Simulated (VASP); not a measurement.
# Sc2MnSe4 with PBEsol + U: from relaxation to properties, part 9 of 10

How well does PBEsol + U reproduce what experiment finds for Sc2MnSe4? The cell is relaxed first, and properties follow on it. The start is a computed cell from the Materials Project.

VASP 6.6.1; PBEsol, DFT+U (Mn d 4 eV), spin-polarised from a ferromagnetic start; plane waves and PAW (Sc_sv, Mn_pv, Se).

Still holding for the runs below: The magnetic state follows from one typed start and may not be the lowest. Experiment finds antiferromagnetic order in this phase (below 2.04 K, arxiv:2204.00677), so this ferromagnetic run describes another state.

So far, gap on the k-mesh (eV): step 2 (relaxing cell and atoms (PBEsol + U)) 0.483; step 3 (second relaxation) 0.483; step 4 (density, ELF and potential (PBEsol + U)) 0.483; step 6 (density of states (PBEsol + U)) 0.483; step 8 (volume scan with PBEsol + U, volume scale 0.94) 0.354.

## 9. Volume scan with PBEsol + U, volume scale 0.96

INCAR

```
SYSTEM = Sc2MnSe4
PREC = Accurate
ENCUT = 400
EDIFF = 1E-06
NELM = 100
ISMEAR = 0
SIGMA = 0.05
LREAL = .FALSE.
ALGO = Normal
GGA = PS
NBANDS = 86
ISPIN = 2
MAGMOM = 0.052 0.052 0.052 0.052 4.525 4.525 -0.002 -0.002 -0.002 -0.002 -0.002 -0.002 -0.002 -0.002
LDAU = .TRUE.
LDAUTYPE = 2
LDAUL = -1 2 -1
LDAUU = 0 4 0
LDAUJ = 0 0 0
LDAUPRINT = 1
LASPH = .TRUE.
LMAXMIX = 4
LORBIT = 11
LWAVE = .FALSE.
LCHARG = .FALSE.
KPAR = 8
ISIF = 2
```

POSCAR

```
Sc2MnSe4
1.0
    0.0000000000      5.4593592503      5.4593592503
    5.4593592503      0.0000000000      5.4593592503
    5.4593592503      5.4593592503      0.0000000000
Sc Mn Se
4 2 8
Direct
    0.1250000000      0.1250000000      0.1250000000
    0.6250000000      0.1250000000      0.1250000000
    0.1250000000      0.6250000000      0.1250000000
    0.1250000000      0.1250000000      0.6250000000
    0.5000000000      0.5000000000      0.5000000000
    0.7500000000      0.7500000000      0.7500000000
    0.3676324758      0.8971025627      0.3676324758
    0.8823675242      0.8823675242      0.3528974373
    0.3528974373      0.8823675242      0.8823675242
    0.8823675242      0.8823675242      0.8823675242
    0.8971025627      0.3676324758      0.3676324758
    0.3676324758      0.3676324758      0.3676324758
    0.3676324758      0.3676324758      0.8971025627
    0.8823675242      0.3528974373      0.8823675242
```

KPOINTS

```
Automatic mesh
0
Gamma
4 4 4
0 0 0
```

The projector-augmented-wave data sets are Sc_sv, Mn_pv and Se (PBE family, release 64).

Command:

```sh
$ mpirun -np 8 vasp_std
```

Log:

```text
[... set-up lines as in an earlier step ...]
 entering main loop
       N       E                     dE             d eps       ncg     rms          rms(c)
DAV:   1     0.150959236832E+04    0.15096E+04   -0.45730E+04  2976   0.110E+03
DAV:   2     0.106354551976E+03   -0.14032E+04   -0.13509E+04  2768   0.415E+02
DAV:   3    -0.857723747969E+02   -0.19213E+03   -0.17921E+03  4460   0.151E+02
DAV:   4    -0.997043198260E+02   -0.13932E+02   -0.13817E+02  4456   0.481E+01
DAV:   5    -0.999572882553E+02   -0.25297E+00   -0.25219E+00  4528   0.875E+00    0.228E+01
DAV:   6    -0.914306518059E+02    0.85266E+01   -0.38862E+01  4218   0.358E+01    0.182E+01
DAV:   7    -0.919205012989E+02   -0.48985E+00   -0.65013E+00  3968   0.113E+01    0.109E+01
DAV:   8    -0.921143900783E+02   -0.19389E+00   -0.51545E-01  3952   0.305E+00    0.476E+00
DAV:   9    -0.920767167412E+02    0.37673E-01   -0.10288E-01  3688   0.130E+00    0.128E+00
DAV:  10    -0.920806005654E+02   -0.38838E-02   -0.23242E-02  3992   0.775E-01    0.371E-01
DAV:  11    -0.920808800595E+02   -0.27949E-03   -0.18987E-03  3992   0.221E-01    0.224E-01
DAV:  12    -0.920812143423E+02   -0.33428E-03   -0.97219E-04  3912   0.113E-01    0.114E-01
DAV:  13    -0.920813477962E+02   -0.13345E-03   -0.18281E-04  3548   0.503E-02    0.416E-02
DAV:  14    -0.920813799049E+02   -0.32109E-04   -0.33070E-05  3800   0.282E-02    0.258E-02
DAV:  15    -0.920813969312E+02   -0.17026E-04   -0.79521E-06  3256   0.137E-02    0.110E-02
DAV:  16    -0.920814003557E+02   -0.34245E-05   -0.21533E-06  2520   0.581E-03    0.457E-03
DAV:  17    -0.920814011659E+02   -0.81024E-06   -0.57723E-07  2168   0.418E-03
   1 F= -.92081401E+02 E0= -.92081401E+02  d E =-.796406E-10  mag=    10.0000
```

Run time: 48 s. Hardware: 8 MPI ranks of Intel Xeon 6975P-C (Granite Rapids), shared host; peak memory 4.5 GiB; 6.3 min of CPU time.

From OUTCAR (step 9):

```text
   ENCUT  =  400.0 eV  29.40 Ry    5.42 a.u.  12.59 12.59 12.59*2*pi/ulx,y,z

   NELECT =     118.0000    total number of electrons

atom =   5  type =  2  l = 2

 onsite density matrix

spin component  1

  0.9338 -0.0000 -0.0000 -0.0000  0.0000
 -0.0000  0.9338  0.0000 -0.0000 -0.0000
 -0.0000  0.0000  0.9313 -0.0000  0.0000
 -0.0000 -0.0000 -0.0000  0.9338 -0.0000
  0.0000 -0.0000  0.0000 -0.0000  0.9313

spin component  2

  0.0648  0.0000 -0.0000 -0.0000 -0.0000
  0.0000  0.0648 -0.0000  0.0000  0.0000
 -0.0000 -0.0000  0.0224 -0.0000  0.0000
 -0.0000  0.0000 -0.0000  0.0648 -0.0000
 -0.0000  0.0000  0.0000 -0.0000  0.0224

 occupancies and eigenvectors

  o =  0.0224  v =  0.0000  0.0000  0.0000  0.0000  0.0000  0.0000 -0.0000  0.0004 -0.0000 -1.0000      0.0000  0.0000  0.0000  0.0000  0.0000  0.0000  0.0000  0.0000  0.0000  0.0000
  o =  0.0224  v =  0.0000  0.0000  0.0000  0.0000  0.0000  0.0000  0.0000 -1.0000 -0.0000 -0.0004      0.0000  0.0000  0.0000  0.0000  0.0000  0.0000  0.0000  0.0000  0.0000  0.0000
  o =  0.0648  v =  0.0000  0.0000  0.0000  0.0000  0.0000  0.0000  0.9999 -0.0000 -0.0112 -0.0000      0.0000  0.0000  0.0000  0.0000  0.0000  0.0000  0.0000  0.0000  0.0000  0.0000
  o =  0.0648  v =  0.0000  0.0000  0.0000  0.0000  0.0000  0.0000  0.0112 -0.0000  0.9999 -0.0000      0.0000  0.0000  0.0000  0.0000  0.0000  0.0000  0.0000  0.0000  0.0000  0.0000
  o =  0.0648  v =  0.0000  0.0000  0.0000  0.0000  0.0000  1.0000  0.0000  0.0000  0.0000  0.0000      0.0000  0.0000  0.0000  0.0000  0.0000  0.0000  0.0000  0.0000  0.0000  0.0000
  o =  0.9313  v =  0.0000 -0.0000  0.9972  0.0000  0.0751  0.0000  0.0000  0.0000  0.0000  0.0000      0.0000  0.0000  0.0000  0.0000  0.0000  0.0000  0.0000  0.0000  0.0000  0.0000
  o =  0.9313  v =  0.0000 -0.0000 -0.0751 -0.0000  0.9972  0.0000  0.0000  0.0000  0.0000  0.0000      0.0000  0.0000  0.0000  0.0000  0.0000  0.0000  0.0000  0.0000  0.0000  0.0000
  o =  0.9338  v =  0.0000 -0.6836  0.0000 -0.7298 -0.0000  0.0000  0.0000  0.0000  0.0000  0.0000      0.0000  0.0000  0.0000  0.0000  0.0000  0.0000  0.0000  0.0000  0.0000  0.0000
  o =  0.9338  v =  1.0000  0.0000  0.0000  0.0000  0.0000  0.0000  0.0000  0.0000  0.0000  0.0000      0.0000  0.0000  0.0000  0.0000  0.0000  0.0000  0.0000  0.0000  0.0000  0.0000
  o =  0.9338  v =  0.0000 -0.7298 -0.0000  0.6836  0.0000  0.0000  0.0000  0.0000  0.0000  0.0000      0.0000  0.0000  0.0000  0.0000  0.0000  0.0000  0.0000  0.0000  0.0000  0.0000

atom =   6  type =  2  l = 2

 onsite density matrix

spin component  1

  0.9338 -0.0000 -0.0000  0.0000  0.0000
 -0.0000  0.9338  0.0000 -0.0000  0.0000
 -0.0000  0.0000  0.9313  0.0000 -0.0000
  0.0000 -0.0000  0.0000  0.9338 -0.0000
  0.0000  0.0000 -0.0000 -0.0000  0.9313

spin component  2

  0.0648  0.0000 -0.0000 -0.0000 -0.0000
  0.0000  0.0648 -0.0000  0.0000  0.0000
 -0.0000 -0.0000  0.0224 -0.0000  0.0000
 -0.0000  0.0000 -0.0000  0.0648  0.0000
 -0.0000  0.0000  0.0000  0.0000  0.0224

 occupancies and eigenvectors

  o =  0.0224  v =  0.0000  0.0000  0.0000  0.0000  0.0000  0.0000 -0.0000 -0.9704 -0.0000  0.2417      0.0000  0.0000  0.0000  0.0000  0.0000  0.0000  0.0000  0.0000  0.0000  0.0000
  o =  0.0224  v =  0.0000  0.0000  0.0000  0.0000  0.0000  0.0000  0.0000 -0.2417  0.0000 -0.9704      0.0000  0.0000  0.0000  0.0000  0.0000  0.0000  0.0000  0.0000  0.0000  0.0000
  o =  0.0648  v =  0.0000  0.0000  0.0000  0.0000  0.0000  0.0000 -0.9972 -0.0000 -0.0743 -0.0000      0.0000  0.0000  0.0000  0.0000  0.0000  0.0000  0.0000  0.0000  0.0000  0.0000
  o =  0.0648  v =  0.0000  0.0000  0.0000  0.0000  0.0000  0.0000  0.0743 -0.0000 -0.9972 -0.0000      0.0000  0.0000  0.0000  0.0000  0.0000  0.0000  0.0000  0.0000  0.0000  0.0000
  o =  0.0648  v =  0.0000  0.0000  0.0000  0.0000  0.0000  1.0000  0.0000  0.0000  0.0000  0.0000      0.0000  0.0000  0.0000  0.0000  0.0000  0.0000  0.0000  0.0000  0.0000  0.0000
  o =  0.9313  v =  0.0000 -0.0000 -0.2676  0.0000 -0.9635  0.0000  0.0000  0.0000  0.0000  0.0000      0.0000  0.0000  0.0000  0.0000  0.0000  0.0000  0.0000  0.0000  0.0000  0.0000
  o =  0.9313  v =  0.0000  0.0000  0.9635  0.0000 -0.2676  0.0000  0.0000  0.0000  0.0000  0.0000      0.0000  0.0000  0.0000  0.0000  0.0000  0.0000  0.0000  0.0000  0.0000  0.0000
  o =  0.9338  v =  1.0000  0.0000  0.0000  0.0000  0.0000  0.0000  0.0000  0.0000  0.0000  0.0000      0.0000  0.0000  0.0000  0.0000  0.0000  0.0000  0.0000  0.0000  0.0000  0.0000
  o =  0.9338  v =  0.0000 -0.1694  0.0000 -0.9856 -0.0000  0.0000  0.0000  0.0000  0.0000  0.0000      0.0000  0.0000  0.0000  0.0000  0.0000  0.0000  0.0000  0.0000  0.0000  0.0000
  o =  0.9338  v =  0.0000 -0.9856  0.0000  0.1694  0.0000  0.0000  0.0000  0.0000  0.0000  0.0000      0.0000  0.0000  0.0000  0.0000  0.0000  0.0000  0.0000  0.0000  0.0000  0.0000

 E-fermi :   3.7247

 spin component 1
 k-point     1 :       0.0000    0.0000    0.0000
  band No.  band energies     occupation
    ...
     60       2.0398      1.00000
     61       2.0398      1.00000
     62       3.5208      1.00000
     63       3.5208      1.00000
     64       3.5208      1.00000
     65       3.9216      0.00000
     66       4.4033      0.00000
     67       4.4033      0.00000
     68       5.2589      0.00000
     69       5.2589      0.00000
    ...

 k-point     2 :       0.2500    0.0000    0.0000
  band No.  band energies     occupation
    ...
     60       2.1252      1.00000
     61       2.2375      1.00000
     62       2.4017      1.00000
     63       3.2955      1.00000
     64       3.2955      1.00000
     65       4.4202      0.00000
     66       4.7309      0.00000
     67       4.7309      0.00000
     68       5.4148      0.00000
     69       5.4148      0.00000
    ...

  Total        6.1048341      6.1048341      6.1048341      0.0000000     -0.0000000      0.0000000
  in kB       30.0558791     30.0558791     30.0558791      0.0000000     -0.0000000      0.0000000
  external PRESSURE =      30.0558791 kB  Pullay stress =       0.0000000 kB

 POSITION                                       TOTAL-FORCE (eV/Angst)
 -----------------------------------------------------------------------------------
      1.36484      1.36484      1.36484         0.000000     -0.000000      0.000000
      1.36484      4.09452      4.09452         0.000000      0.000000      0.000000
      4.09452      1.36484      4.09452        -0.000000     -0.000000      0.000000
      4.09452      4.09452      1.36484         0.000000      0.000000      0.000000
      5.45936      5.45936      5.45936        -0.000000     -0.000000      0.000000
      8.18904      8.18904      8.18904         0.000000      0.000000      0.000000
      6.90464      4.01408      6.90464        -0.092178      0.092178     -0.092178
      6.74376      6.74376      9.63432         0.092178      0.092178     -0.092178
      9.63432      6.74376      6.74376        -0.092178      0.092178      0.092178
      9.63432      9.63432      9.63432        -0.092178     -0.092178     -0.092178
      4.01408      6.90464      6.90464         0.092178     -0.092178     -0.092178
      4.01408      4.01408      4.01408         0.092178      0.092178      0.092178
      6.90464      6.90464      4.01408        -0.092178     -0.092178      0.092178
      6.74376      9.63432      6.74376         0.092178     -0.092178      0.092178
 -----------------------------------------------------------------------------------
    total drift:                                0.000000      0.000000     -0.000000

  FREE ENERGIE OF THE ION-ELECTRON SYSTEM (eV)
  ---------------------------------------------------
  free  energy   TOTEN  =       -92.0814011659 eV

  energy  without entropy=      -92.0814011658  energy(sigma->0) =      -92.08140117

 magnetization (x)
# of ion       s       p       d       tot
------------------------------------------
    1        0.004   0.005   0.049   0.057
    2        0.004   0.005   0.049   0.057
    3        0.004   0.005   0.049   0.057
    4        0.004   0.005   0.049   0.057
    5        0.039   0.047   4.415   4.501
    6        0.039   0.047   4.415   4.501
    7        0.001  -0.007   0.005  -0.000
    8        0.001  -0.007   0.005  -0.000
    9        0.001  -0.007   0.005  -0.000
   10        0.001  -0.007   0.005  -0.000
   11        0.001  -0.007   0.005  -0.000
   12        0.001  -0.007   0.005  -0.000
   13        0.001  -0.007   0.005  -0.000
   14        0.001  -0.007   0.005  -0.000
--------------------------------------------------
tot          0.101   0.060   9.070   9.231

[... 5 parts as in an earlier step ...]

[... 16 further parts left out ...]
```

This step gave:

| Quantity | Value |
| --- | --- |
| free energy (TOTEN) | -92.0814 eV |
| Fermi energy | 3.725 eV |
| pressure | 3.006 GPa |
| gap on the k-mesh | 0.4008 eV |
| least direct gap on the k-mesh | 0.4008 eV |

Force by atom:

```tsv
atom	x (eV/Å)	y (eV/Å)	z (eV/Å)	size
Sc1	0.000	0.000	0.000	0.000
Sc2	0.000	0.000	0.000	0.000
Sc3	0.000	0.000	0.000	0.000
Sc4	0.000	0.000	0.000	0.000
Mn5	0.000	0.000	0.000	0.000
Mn6	0.000	0.000	0.000	0.000
Se7	-0.092	0.092	-0.092	0.160
Se8	0.092	0.092	-0.092	0.160
Se9	-0.092	0.092	0.092	0.160
Se10	-0.092	-0.092	-0.092	0.160
Se11	0.092	-0.092	-0.092	0.160
Se12	0.092	0.092	0.092	0.160
Se13	-0.092	-0.092	0.092	0.160
Se14	0.092	-0.092	0.092	0.160
```

The pressure falls from 4.76 to 3.01 GPa.

The run ends at a pressure of 3.01 GPa, with forces up to 0.16 eV/Å.

## 10. Volume scan with PBEsol + U, volume scale 0.98

INCAR is that of step 9.

POSCAR: that of step 9 with these lines changed.

```diff
@@ -2,5 +2,5 @@
 1.0
-    0.0000000000      5.4593592503      5.4593592503
-    5.4593592503      0.0000000000      5.4593592503
-    5.4593592503      5.4593592503      0.0000000000
+    0.0000000000      5.4970111936      5.4970111936
+    5.4970111936      0.0000000000      5.4970111936
+    5.4970111936      5.4970111936      0.0000000000
 Sc Mn Se
```

KPOINTS is that of step 9.

Command:

```sh
$ mpirun -np 8 vasp_std
```

Log:

```text
[... set-up lines as in an earlier step ...]
 entering main loop
       N       E                     dE             d eps       ncg     rms          rms(c)
DAV:   1     0.148342531807E+04    0.14834E+04   -0.45783E+04  3000   0.110E+03
DAV:   2     0.101095566076E+03   -0.13823E+04   -0.13302E+04  2760   0.412E+02
DAV:   3    -0.858549041968E+02   -0.18695E+03   -0.17481E+03  4426   0.148E+02
DAV:   4    -0.998617338900E+02   -0.14007E+02   -0.13888E+02  4416   0.471E+01
[...]
DAV:  15    -0.921823884701E+02   -0.21389E-04   -0.10424E-05  3352   0.152E-02    0.109E-02
DAV:  16    -0.921823914405E+02   -0.29704E-05   -0.26387E-06  2616   0.611E-03    0.407E-03
DAV:  17    -0.921823922982E+02   -0.85774E-06   -0.47068E-07  2200   0.403E-03
   1 F= -.92182392E+02 E0= -.92182392E+02  d E =-.188362E-10  mag=    10.0000
```

Run time: 59 s. Hardware: 8 MPI ranks; peak memory 5.3 GiB; 7.8 min of CPU time.

OUTCAR, selected parts (step 10):

```text
  Total        2.9449500      2.9449500      2.9449500      0.0000000      0.0000000      0.0000000
  in kB       14.2029528     14.2029528     14.2029528      0.0000000      0.0000000      0.0000000
  external PRESSURE =      14.2029528 kB  Pullay stress =       0.0000000 kB

 POSITION                                       TOTAL-FORCE (eV/Angst)
 -----------------------------------------------------------------------------------
      1.37425      1.37425      1.37425         0.000000      0.000000      0.000000
      1.37425      4.12276      4.12276         0.000000      0.000000      0.000000
      4.12276      1.37425      4.12276         0.000000      0.000000      0.000000
      4.12276      4.12276      1.37425         0.000000      0.000000      0.000000
      5.49701      5.49701      5.49701         0.000000      0.000000      0.000000
      8.24552      8.24552      8.24552         0.000000      0.000000      0.000000
      6.95226      4.04176      6.95226        -0.045486      0.045486     -0.045486
      6.79027      6.79027      9.70077         0.045486      0.045486     -0.045486
      9.70077      6.79027      6.79027        -0.045486      0.045486      0.045486
      9.70077      9.70077      9.70077        -0.045486     -0.045486     -0.045486
      4.04176      6.95226      6.95226         0.045486     -0.045486     -0.045486
      4.04176      4.04176      4.04176         0.045486      0.045486      0.045486
      6.95226      6.95226      4.04176        -0.045486     -0.045486      0.045486
      6.79027      9.70077      6.79027         0.045486     -0.045486      0.045486
 -----------------------------------------------------------------------------------
    total drift:                                0.000000      0.000000      0.000000

  FREE ENERGIE OF THE ION-ELECTRON SYSTEM (eV)
  ---------------------------------------------------
  free  energy   TOTEN  =       -92.1823922982 eV

  energy  without entropy=      -92.1823922982  energy(sigma->0) =      -92.18239230

 magnetization (x)
# of ion       s       p       d       tot
------------------------------------------
    1        0.003   0.004   0.047   0.054
    2        0.003   0.004   0.047   0.054
    3        0.003   0.004   0.047   0.054
    4        0.003   0.004   0.047   0.054
    5        0.040   0.046   4.428   4.513
    6        0.040   0.046   4.428   4.513
    7        0.001  -0.007   0.005  -0.001
    8        0.001  -0.007   0.005  -0.001
    9        0.001  -0.007   0.005  -0.001
   10        0.001  -0.007   0.005  -0.001
   11        0.001  -0.007   0.005  -0.001
   12        0.001  -0.007   0.005  -0.001
   13        0.001  -0.007   0.005  -0.001
   14        0.001  -0.007   0.005  -0.001
--------------------------------------------------
tot          0.101   0.052   9.082   9.236

[... 1 part as in an earlier step ...]

[... 2 further parts left out ...]
[key lines of the parts left out:]
E-fermi :   3.5311
```

The pressure falls from 3.01 to 1.42 GPa.

The run ends at a pressure of 1.42 GPa, with forces up to 0.079 eV/Å.

## 11. Volume scan with PBEsol + U, volume scale 1

INCAR is that of step 10.

POSCAR: that of step 10 with these lines changed.

```diff
@@ -2,5 +2,5 @@
 1.0
-    0.0000000000      5.4970111936      5.4970111936
-    5.4970111936      0.0000000000      5.4970111936
-    5.4970111936      5.4970111936      0.0000000000
+    0.0000000000      5.5341542878      5.5341542878
+    5.5341542878      0.0000000000      5.5341542878
+    5.5341542878      5.5341542878      0.0000000000
 Sc Mn Se
```

KPOINTS is that of step 10.

Command:

```sh
$ mpirun -np 8 vasp_std
```

Log:

```text
[... set-up lines as in an earlier step ...]
 entering main loop
       N       E                     dE             d eps       ncg     rms          rms(c)
DAV:   1     0.146717738695E+04    0.14672E+04   -0.45787E+04  2992   0.109E+03
DAV:   2     0.992043364397E+02   -0.13680E+04   -0.13187E+04  2760   0.408E+02
DAV:   3    -0.866695339972E+02   -0.18587E+03   -0.17517E+03  4480   0.146E+02
DAV:   4    -0.100171561106E+03   -0.13502E+02   -0.13389E+02  4432   0.466E+01
[...]
DAV:  15    -0.922198371601E+02   -0.21762E-04   -0.12286E-05  3256   0.148E-02    0.108E-02
DAV:  16    -0.922198397196E+02   -0.25595E-05   -0.24311E-06  2720   0.595E-03    0.397E-03
DAV:  17    -0.922198406963E+02   -0.97675E-06   -0.51547E-07  2152   0.398E-03
   1 F= -.92219841E+02 E0= -.92219841E+02  d E =-.672943E-13  mag=    10.0000
```

Elapsed: 60 s, on 8 MPI ranks; peak memory 5 GiB; 7.8 min of CPU time.

OUTCAR, selected parts (step 11):

```text
  Total       -0.0223965     -0.0223965     -0.0223965      0.0000000      0.0000000      0.0000000
  in kB       -0.1058539     -0.1058539     -0.1058539      0.0000000      0.0000000      0.0000000
  external PRESSURE =      -0.1058539 kB  Pullay stress =       0.0000000 kB

 POSITION                                       TOTAL-FORCE (eV/Angst)
 -----------------------------------------------------------------------------------
      1.38354      1.38354      1.38354        -0.000000     -0.000000     -0.000000
      1.38354      4.15062      4.15062         0.000000     -0.000000      0.000000
      4.15062      1.38354      4.15062        -0.000000     -0.000000     -0.000000
      4.15062      4.15062      1.38354        -0.000000     -0.000000      0.000000
      5.53415      5.53415      5.53415        -0.000000     -0.000000     -0.000000
      8.30123      8.30123      8.30123         0.000000     -0.000000      0.000000
      6.99924      4.06907      6.99924        -0.001966      0.001966     -0.001966
      6.83615      6.83615      9.76632         0.001966      0.001966     -0.001966
      9.76632      6.83615      6.83615        -0.001966      0.001966      0.001966
      9.76632      9.76632      9.76632        -0.001966     -0.001966     -0.001966
      4.06907      6.99924      6.99924         0.001966     -0.001966     -0.001966
      4.06907      4.06907      4.06907         0.001966      0.001966      0.001966
      6.99924      6.99924      4.06907        -0.001966     -0.001966      0.001966
      6.83615      9.76632      6.83615         0.001966     -0.001966      0.001966
 -----------------------------------------------------------------------------------
    total drift:                                0.000000      0.000000      0.000000

  FREE ENERGIE OF THE ION-ELECTRON SYSTEM (eV)
  ---------------------------------------------------
  free  energy   TOTEN  =       -92.2198406963 eV

  energy  without entropy=      -92.2198406963  energy(sigma->0) =      -92.21984070

[... 3 parts as in an earlier step ...]

[... 1 further part left out ...]
[key lines of the parts left out:]
E-fermi :   3.3806
```

The pressure falls from 1.42 to -0.01 GPa.

The run ends at a pressure of -0.01 GPa, with forces up to 0.0034 eV/Å.

[end of part 9 of 10]

[Lines on the potential files, build, host, timing and source positions are cut from VASP's logs without a mark.]

[Logs are printed without paths, hosts, clocks, repeated set-up lines and the standing remarks that a program may print on its own settings, such as how far it seeks lower states.]

[Hosts, paths, dates, database ids (printed as entryN), source tags and the programs' standing remarks are cut or masked in the printed files.]

[A measured line is paired with the nearest computed mode of its activity, which favours agreement.]

[In band tables of VASP the shares of atoms and orbitals are scaled to a sum of 1 inside the atoms' spheres.]
